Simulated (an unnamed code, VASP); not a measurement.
# KF: VASP beside the unnamed code

Wanted: the spread between two codes on one cell, functional and k mesh.

Program: the unnamed code. Level of theory: plane waves, with VASP 6.6.1 beside it; single point at LDA. Results are calculated unless marked as measured.

## Step 1: The starting structure

The structure is cubic, space group Pm-3m (No. 221). Conventional cell: a = 3.259 Å, b = 3.259 Å, c = 3.259 Å, α = 90.00°, β = 90.00°, γ = 90.00°. F has 8 K at 2.82 Å nearest. Nearest to K lie 8 F at 2.82 Å. Farther neighbours and most contacts between anions are not listed.

## Step 2: unnamed code: single point, LDA

The unnamed code runs on its default PAW (the set named soft_2) files.

With cell and atoms fixed, the geometry can't cause a difference; cores, projectors, grids and the points listed under the comparison can.

Input file input.yaml:

```yaml
crystal:
  lattice:
    - [3.258955, 3.258955, 3.258955]
    - [-3.258955, 3.258955, -3.258955]
    - [-3.258955, -3.258955, 3.258955]
  atoms:
    - { symbol: F, position: [0.5, 0.5, 0.5] }
    - { symbol: K, position: [0.0, 0.5, 0.5] }
    - { symbol: K, position: [0.0, 0.0, 0.0] }
    - { symbol: K, position: [0.5, 0.0, 0.5] }
    - { symbol: K, position: [0.5, 0.5, 0.0] }
    - { symbol: F, position: [0.5, 0.0, 0.0] }
    - { symbol: F, position: [0.0, 0.0, 0.5] }
    - { symbol: F, position: [0.0, 0.5, 0.0] }
hamiltonian:
  xc: lda
  pseudopotentials: { kind: paw }
kpoints:
  mp_grid: { grid: [4, 4, 4] }
scf:
  occupations: { method: gaussian, width: 0.05 }
  n_extra_bands: 6
output:
  forces: true
  stress: true
  eigenvalues: true
  write_density: true
  write_potential: true
  elf: true
  volumetric_format: npy
```

Launch:

```sh
$ dft run input.yaml --threads 4 --pin off --max-ram 9216MiB --backend cpu --events-out ev --progress --plain --runs-dir out
```

Numbers of over 12 decimals in the logs are rounded to 6 here.

The log of the run:

```text
scf.n_extra_bands = 6 over 32 filled bands (N_el = 64.0): the run solves 38 bands
Engine: dft, aarch64-unknown-linux-gnu
Pseudopotentials: kind: paw
Pseudopotential: F, paw, valence charge 7, recommended cutoff 420 eV (normal), F.paw
Pseudopotential: K, paw, valence charge 9, recommended cutoff 420 eV (normal), K.paw
Functional definition: SPW92
  exchange = slater_x
  correlation = pw_c
Crystal: 8 atoms, lattice volume = 138.451 Å³
Basis set: ecut = 420 eV, 2731 PW (Γ)
Bands: 38, of which v1, the nominal top of the filled ones, is band 32 counted from 1 (31 counted from 0)
Symmetry: 192 space group operations
Space group: Pm-3m (ITA 221), of the structure as read, at distance tolerance 5.2e-5 Å
k-points: 8 of 64
Non-local potential: F, projectors of the file, l = 0: 2, l = 1: 2, l = 2: 1
Non-local potential: K, projectors of the file, l = 0: 3, l = 1: 2, l = 2: 2
PAW form: soft (Blöchl's): semilocal exchange-correlation on the pseudo side does not see the compensation charge
PAW frozen core: F, regenerated for the run's functional, and the local potential with it (the file was generated under x = pbe(κ = 0.804, μ = 0.219515), c = pbe(β = 0.066725))
PAW frozen core: K, regenerated for the run's functional, and the local potential with it (the file was generated under x = pbe(κ = 0.804, μ = 0.219515), c = pbe(β = 0.066725))
PAW one-centre angular grid: F, 110 points (default); XC on 64 Gauss nodes
PAW one-centre angular grid: K, 110 points (default); XC on 64 Gauss nodes
Initial density: superposition of atomic densities (neutral atoms: chi_scale 0, normalization atom), corrected by the library's trained network
Initial wavefunctions: pseudopotential atomic-orbital guess
Functional: x = slater, c = lda
SCF iter   1: F=—  HF=-9170.358064 eV  |F-HF|=—  |Δ(HF+E_count)|=         —  Δρ=1.87e-2  dr2=3.72e-1  ethr=1.77e-3  ⟨swp⟩=7.1  Hψ=1318  notcnv=0
preconditioner: auto → Resta (q_TF=auto, 2.399 Å⁻¹)  ε∞=3.2  [insulator: Δε(μ)=5.598 eV  Ē_g=15.894 eV  σ=0.050 eV  W_gap=1.00  n_scr=42 (ndim 8)  ℏωp=23.6 eV  f_vac=0.000  D(μ)=0.00/eV (n_scr^D=0)  ε∞_Penn≈3.2]
SCF iter   2: F=—  HF=-9170.265054 eV  |F-HF|=—  |Δ(HF+E_count)|=   9.30e-2  Δρ=7.31e-3  dr2=2.76e-2  ethr=5.81e-4  ⟨swp⟩=2.0  Hψ=625  notcnv=0  defer=12
SCF iter   3: F=—  HF=-9170.257645 eV  |F-HF|=—  |Δ(HF+E_count)|=   7.41e-3  Δρ=2.56e-3  dr2=5.42e-3  ethr=4.31e-5  ⟨swp⟩=2.0  Hψ=514  notcnv=0  defer=12
SCF iter   4: F=—  HF=-9170.256224 eV  |F-HF|=—  |Δ(HF+E_count)|=   1.42e-3  Δρ=4.01e-4  dr2=1.74e-4  ethr=8.46e-6  ⟨swp⟩=2.0  Hψ=492  notcnv=0  defer=12
SCF iter   5: F=—  HF=-9170.256221 eV  |F-HF|=—  |Δ(HF+E_count)|=   2.74e-6  Δρ=4.51e-5  dr2=1.58e-6  ethr=2.72e-7  ⟨swp⟩=2.2  Hψ=545  notcnv=0  defer=12
SCF iter   6: F=—  HF=-9170.256220 eV  |F-HF|=—  |Δ(HF+E_count)|=   9.08e-7  Δρ=4.54e-6  dr2=2.97e-8  ethr=1.56e-10  ⟨swp⟩=13.6  Hψ=1977  notcnv=0
SCF iter   7: F=-9170.256220 eV  HF=-9170.256220 eV  |F-HF|=1.60e-10  |Δ(HF+E_count)|=   3.43e-9  Δρ=7.04e-7  dr2=4.27e-10  ethr=4.64e-11  ⟨swp⟩=4.6  Hψ=1550  notcnv=0
SCF 1 converged in 7 iterations: F = -9170.256220 eV  dr2 = 4.27e-10
  greatest PAW one-centre occupation: 0.985 electrons in one spin orbital (limit 2), on the K atom at site 4 (counted from 0), in its partial waves of l = 0
SCF converged after 7 iterations
Free energy (F): -9170.256220 eV
Harris-Foulkes:  -9170.256220 eV  (|F-HF|=1.60e-10)
Internal energy: -9170.256220 eV  (E = F + TS)
E sigma→0 (E₀):  -9170.256220 eV
Fermi energy:    5.175717 eV
--- Per-component energies (eV) ---
  E_band       = -470.833182
  E_kinetic    = 1834.308765
  E_local      = -4083.910392  (includes V_loc(G=0)·N_el)
  E_nonlocal   = 363.509613
  E_hartree    = 1432.357174
  E_xc         = -846.473984
  E_vxc        = -1061.375547  (∫ρ·V_xc dr)
  E_paw        = -3719.111137  (= ΣΔE_a)
  E_vpaw       = -388.088087  (= ΣTr[D̂ρ^β])
  E_aug_tail   = 0.008072  (compensation charges beyond the density's cutoff)
  E_ewald      = -4152.427339
  E_core_change = 1.483007  (= ΣΔE_core)
  E_smearing   = -0.000000  (= −TS)
  E_closure    = -0.000000  (closes the sum)
  Σ components = -9170.256220   (vs F -9170.256220, Δ=0.00e0)
--- Forces (eV/Å), atoms counted from 1 ---
  atom   1  F     -0.00000000    -0.00000000     0.00000000
  atom   2  K     -0.00000000    -0.00000000     0.00000000
  atom   3  K     -0.00000000    -0.00000000     0.00000000
  atom   4  K     -0.00000000    -0.00000000    -0.00000000
  atom   5  K     -0.00000000    -0.00000000    -0.00000000
  atom   6  F     -0.00000000    -0.00000000    -0.00000000
  atom   7  F     -0.00000000    -0.00000000    -0.00000000
  atom   8  F     -0.00000000    -0.00000000    -0.00000000
  max |Σ_I F_I| component: 9.58e-29 eV/Å
--- Stress (GPa, compression-positive) ---
       -5.751063      -0.000000      -0.000000
       -0.000000      -5.751063       0.000000
        0.000000       0.000000      -5.751063
  P = ⅓ Tr σ = -5.7511 GPa (-57.511 kbar)
--- Band table (eV; the first three rows and the last of 8) ---
  k-point 0: bands = [... 28 lower, 2.1625, 2.2125, 2.2125, 2.2125, 8.1384, 10.3142, 10.3142, 10.4934, ... 2 higher]
  k-point 1: bands = [... 28 lower, 2.0369, 2.0534, 2.1355, 2.1689, 8.9290, 10.6636, 10.8149, 10.9055, ... 2 higher]
  k-point 2: bands = [... 28 lower, 1.8678, 1.8678, 2.1173, 2.1173, 10.3657, 10.3657, 11.3988, 11.3988, ... 2 higher]
  k-point 7: bands = [... 28 lower, 2.0439, 2.0439, 2.0439, 2.0439, 11.3149, 11.3149, 11.3149, 11.3530, ... 2 higher]
```

Wall time 1.1 s (4 threads of Arm Neoverse V1, shared host); peak memory 0.4 GiB.

The column dr2 measures how far the density is from self-consistency, as an energy; F and HF (Harris–Foulkes) agree once it is small.

The run ends at a pressure of -5.75 GPa.

## Step 3: VASP: single point, LDA

The same cell, functional (in two slightly different forms), mesh and smearing now go to VASP, with its own data sets and cutoff.

Lines of VASP's logs that name or quote its potential files are left out.

Input file INCAR:

```
SYSTEM = KF
PREC = Accurate
ENCUT = 400
EDIFF = 1E-05
NELM = 100
ISMEAR = 0
SIGMA = 0.05
LREAL = .FALSE.
ALGO = Normal
GGA = CA
NBANDS = 40
LWAVE = .FALSE.
LCHARG = .FALSE.
KPAR = 8
ICORELEVEL = 1
```

Input file POSCAR:

```
KF
1.0
    3.2589550000      3.2589550000      3.2589550000
   -3.2589550000      3.2589550000     -3.2589550000
   -3.2589550000     -3.2589550000      3.2589550000
F K F
1 4 3
Direct
    0.5000000000      0.5000000000      0.5000000000
    0.0000000000      0.5000000000      0.5000000000
    0.0000000000      0.0000000000      0.0000000000
    0.5000000000      0.0000000000      0.5000000000
    0.5000000000      0.5000000000      0.0000000000
    0.5000000000      0.0000000000      0.0000000000
    0.0000000000      0.0000000000      0.5000000000
    0.0000000000      0.5000000000      0.0000000000
```

Input file KPOINTS:

```
Automatic mesh
0
Gamma
4 4 4
0 0 0
```

Potentials, in the order of the species: F, K_sv and F (PBE family, release 64).

Launch:

```sh
$ mpirun -np 8 vasp_std
```

The log of the run:

```text
[banner, memory and clock lines left out]
running    8 mpi-ranks, on    1 nodes
 distrk:  each k-point on    1 cores,    8 groups
 distr:  one band on    1 cores,    1 groups

 POSCAR found type information on POSCAR F K F
 POSCAR found :  3 types and       8 ions
|                                                                             |
|           W    W    AA    RRRRR   N    N  II  N    N   GGGG   !!!           |
|           W    W   A  A   R    R  NN   N  II  NN   N  G    G  !!!           |
|           W    W  A    A  R    R  N N  N  II  N N  N  G       !!!           |
|           W WW W  AAAAAA  RRRRR   N  N N  II  N  N N  G  GGG   !            |
|           WW  WW  A    A  R   R   N   NN  II  N   NN  G    G                |
|           W    W  A    A  R    R  N    N  II  N    N   GGGG   !!!           |
|                                                                             |
|     For optimal performance we recommend to set                             |
|       NCORE = 2 up to number-of-cores-per-socket                            |
|     NCORE specifies how many cores store one orbital (NPAR=cpu/NCORE).      |
|     This setting can greatly improve the performance of VASP for DFT.       |
|     The default, NCORE=1 might be grossly inefficient on modern             |
|     multi-core architectures or massively parallel machines. Do your        |
|     Unfortunately you need to use the default for GW and RPA                |
|     calculations (for HF NCORE is supported but not extensively tested      |
|     yet).                                                                   |
|                                                                             |

|                                                                             |
|               ----> ADVICE to this user running VASP <----                  |
|                                                                             |
|     You enforced a specific xc type in the INCAR file but a different       |
|     [... a line on the potential file left out ...]
|     I HOPE YOU KNOW WHAT YOU ARE DOING!                                     |
|                                                                             |

 LDA part: xc-table for (Slater(with rela. corr.)+CA(PZ))
 , standard interpolation
 POSCAR, INCAR and KPOINTS ok, starting setup
 FFT: planning ... GRIDC
 FFT: planning ... GRID_SOFT
 FFT: planning ... GRID
 WAVECAR not read
 entering main loop
       N       E                     dE             d eps       ncg     rms          rms(c)
DAV:   1     0.484809978167E+03    0.48481E+03   -0.29298E+04   640   0.128E+03
DAV:   2    -0.102211365868E+02   -0.49503E+03   -0.48570E+03   800   0.395E+02
DAV:   3    -0.382129868451E+02   -0.27992E+02   -0.27892E+02   840   0.871E+01
DAV:   4    -0.399661840221E+02   -0.17532E+01   -0.17489E+01  1008   0.149E+01
DAV:   5    -0.399882055496E+02   -0.22022E-01   -0.22019E-01   792   0.180E+00    0.103E+01
DAV:   6    -0.362072170005E+02    0.37810E+01   -0.15563E+01   720   0.176E+01    0.745E+00
DAV:   7    -0.359686326186E+02    0.23858E+00   -0.10632E+00   880   0.461E+00    0.535E+00
DAV:   8    -0.358086743147E+02    0.15996E+00   -0.24687E-01   704   0.307E+00    0.708E-01
DAV:   9    -0.358057547014E+02    0.29196E-02   -0.49444E-02   832   0.875E-01    0.272E-01
DAV:  10    -0.358061073351E+02   -0.35263E-03   -0.13553E-02   760   0.528E-01    0.185E-01
DAV:  11    -0.358061662813E+02   -0.58946E-04   -0.48433E-03   752   0.303E-01    0.146E-01
DAV:  12    -0.358059564545E+02    0.20983E-03   -0.14503E-03   744   0.169E-01    0.148E-02
DAV:  13    -0.358059610781E+02   -0.46235E-05   -0.47828E-05   704   0.321E-02
   1 F= -.35805961E+02 E0= -.35805961E+02  d E =-.130320E-15
```

From OUTCAR (step 3):

```text
ion  position               nearest neighbor table
   1  0.500  0.500  0.500-   2 2.82   3 2.82   4 2.82   5 2.82   5 2.82   4 2.82   2 2.82   3 2.82

  LATTYP: Found a body centered cubic cell.
 ALAT       =     6.5179100000

 Subroutine GETGRP returns: Found 48 space group operations
 (whereof 12 operations were pure point group operations)

The static configuration has the point symmetry D_3d.
 The point group associated with its full space group is O_h .

 Found      8 irreducible k-points:

   k-points           NKPTS =      8   k-points in BZ     NKDIM =      8   number of bands    NBANDS=     40

   dimension x,y,z NGX =    40 NGY =   40 NGZ =   40
   dimension x,y,z NGXF=    80 NGYF=   80 NGZF=   80

   ENCUT  =  400.0 eV  29.40 Ry    5.42 a.u.   9.21  9.21  9.21*2*pi/ulx,y,z

   NELECT =      64.0000    total number of electrons

 k-points in reciprocal lattice and weights: Automatic mesh
   0.00000000  0.00000000  0.00000000       0.016
   0.25000000  0.00000000  0.00000000       0.188
   0.50000000  0.00000000  0.00000000       0.094
   0.25000000  0.25000000  0.00000000       0.375
   0.25000000  0.25000000  0.25000000       0.031
  -0.25000000  0.25000000  0.25000000       0.094
   0.50000000  0.50000000  0.25000000       0.188
   0.50000000  0.50000000  0.50000000       0.016

 the core state eigenenergies are
   1-  1s   -653.8339
   2-  1s  -3515.8321  2s   -347.1062  2p   -273.8169
   3-  1s  -3515.8321  2s   -347.1062  2p   -273.8169
   4-  1s  -3515.8321  2s   -347.1062  2p   -273.8169
   5-  1s  -3515.8321  2s   -347.1062  2p   -273.8169
   6-  1s   -653.8333
   7-  1s   -653.8333
   8-  1s   -653.8333

 E-fermi :  -2.2371

 k-point     1 :       0.0000    0.0000    0.0000
  band No.  band energies     occupation
    ...
     28      -2.5618      2.00000
     29      -2.5618      2.00000
     30      -2.5107      2.00000
     31      -2.5107      2.00000
     32      -2.5107      2.00000
     33       3.4264      0.00000
     34       5.5900      0.00000
     35       5.5900      0.00000
     36       5.7710      0.00000
     37       5.7710      0.00000
    ...

 k-point     2 :       0.2500    0.0000    0.0000
  band No.  band energies     occupation
    ...
     28      -2.6873      2.00000
     29      -2.6873      2.00000
     30      -2.6706      2.00000
     31      -2.5916      2.00000
     32      -2.5590      2.00000
     33       4.2179      0.00000
     34       5.9427      0.00000
     35       6.0978      0.00000
     36       6.1881      0.00000
     37       6.2914      0.00000
    ...

 k-point     3 :       0.5000    0.0000    0.0000
  band No.  band energies     occupation
    ...
     28      -2.8936      2.00000
     29      -2.8583      2.00000
     30      -2.8582      2.00000
     31      -2.6133      2.00000
     32      -2.6131      2.00000
     33       5.6540      0.00000
     34       5.6540      0.00000
     35       6.6879      0.00000
     36       6.6879      0.00000
     37       7.0365      0.00000
    ...

  Total       -9.8045576     -9.8045576     -9.8045576      0.0000000      0.0000000      0.0000000
  in kB     -113.4601887   -113.4601887   -113.4601887      0.0000000      0.0000000      0.0000000
  external PRESSURE =    -113.4601887 kB  Pullay stress =       0.0000000 kB

  energy-cutoff  :      400.00
  volume of cell :      138.45
      direct lattice vectors                 reciprocal lattice vectors
     3.258955000  3.258955000  3.258955000     0.000000000  0.153423413  0.153423413
    -3.258955000  3.258955000 -3.258955000    -0.153423413  0.153423413  0.000000000
    -3.258955000 -3.258955000  3.258955000    -0.153423413  0.000000000  0.153423413

 POSITION                                       TOTAL-FORCE (eV/Angst)
 -----------------------------------------------------------------------------------
     -1.62948      1.62948      1.62948        -0.000000      0.000000     -0.000000
     -3.25895      0.00000      0.00000         0.000000     -0.000000     -0.000000
      0.00000      0.00000      0.00000        -0.000000     -0.000000     -0.000000
      0.00000      0.00000      3.25895        -0.000000      0.000000      0.000000
      0.00000      3.25895      0.00000        -0.000000     -0.000000     -0.000000
      1.62948      1.62948      1.62948         0.000000     -0.000000      0.000000
     -1.62948     -1.62948      1.62948         0.000000     -0.000000      0.000000
     -1.62948      1.62948     -1.62948         0.000000      0.000000      0.000000
 -----------------------------------------------------------------------------------
    total drift:                               -0.000000      0.000000     -0.000000

  FREE ENERGIE OF THE ION-ELECTRON SYSTEM (eV)
  ---------------------------------------------------
  free  energy   TOTEN  =       -35.8059610781 eV

  energy  without entropy=      -35.8059610781  energy(sigma->0) =      -35.80596108

[... 3 further parts left out ...]
```

These are scalar-relativistic Kohn-Sham levels of the ground state, with no core hole, so they are not binding energies. The PAW data sets were made with PBE, though LDA sets exist; this is a small mismatch.

## Step 4: Side by side

Known differences besides the PAW data sets themselves: the two LDA forms differ slightly; the cutoff is 420 eV in the unnamed code and 400 eV in VASP; the unnamed code makes its cores anew for this functional, VASP keeps those of its PBE data sets. Total energies have different zeros and are not compared.

Compared:

```tsv
quantity	unnamed code	VASP	difference
pressure (GPa)	-5.75	-11.35	+5.59
gap on the k mesh (eV)	5.926	5.937	-0.011
```

The unnamed code's pressure holds a Pulay correction of 0.49 GPa; VASP's holds none.

## Step 5: Looking for the cause

The difference is large enough to ask for its cause, so further runs change the set-up of one program at a time, as the table lists.

```tsv
run	difference in pressure (GPa)
as above	5.6
cores kept as stored, as VASP does, whose cores stay as stored	5.6
The unnamed code's all-electron LAPW method	5.6
The unnamed code's larger PAW set (cutoff 1300 eV)	5.6
norm-conserving potentials (cutoff 1143 eV)	5.5
```

Wall times of the further runs, in the table's order: the unnamed code 0.84 s, the unnamed code 4.9 s, the unnamed code 4.7 s and the unnamed code 4.6 s, on 4 threads of Arm Neoverse V1, shared host.

## Step 6: What came out

| Property | Result |
| --- | --- |
| difference in pressure (single point, LDA) | 5.6 GPa |

In words: The difference in pressure is 5.6 GPa (single point, LDA), beyond the 1 GPa picked in this series as the mark of a large difference. For single point, LDA: no further run halves the difference in pressure; only the unnamed code's side was varied, and the unnamed code's runs with other potentials lie closer to each other than to VASP, which for this quantity points to VASP's side; this was not tested here. The all-electron run, which needs no data set, lies 5.6 GPa from VASP and 0.0099 GPa from the unnamed code's PAW result, so it sides with the unnamed code. How closely two codes agree says nothing of how well the functional describes the real material.

[Lines on the potential files, build, host, timing and source positions are cut from VASP's logs without a mark.]

[Logs are printed without paths, hosts, clocks, repeated set-up lines and the standing remarks that a program may print on its own settings, such as how far it seeks lower states.]

[Hosts, paths, dates, database ids (printed as entryN), source tags and the programs' standing remarks are cut or masked in the printed files.]
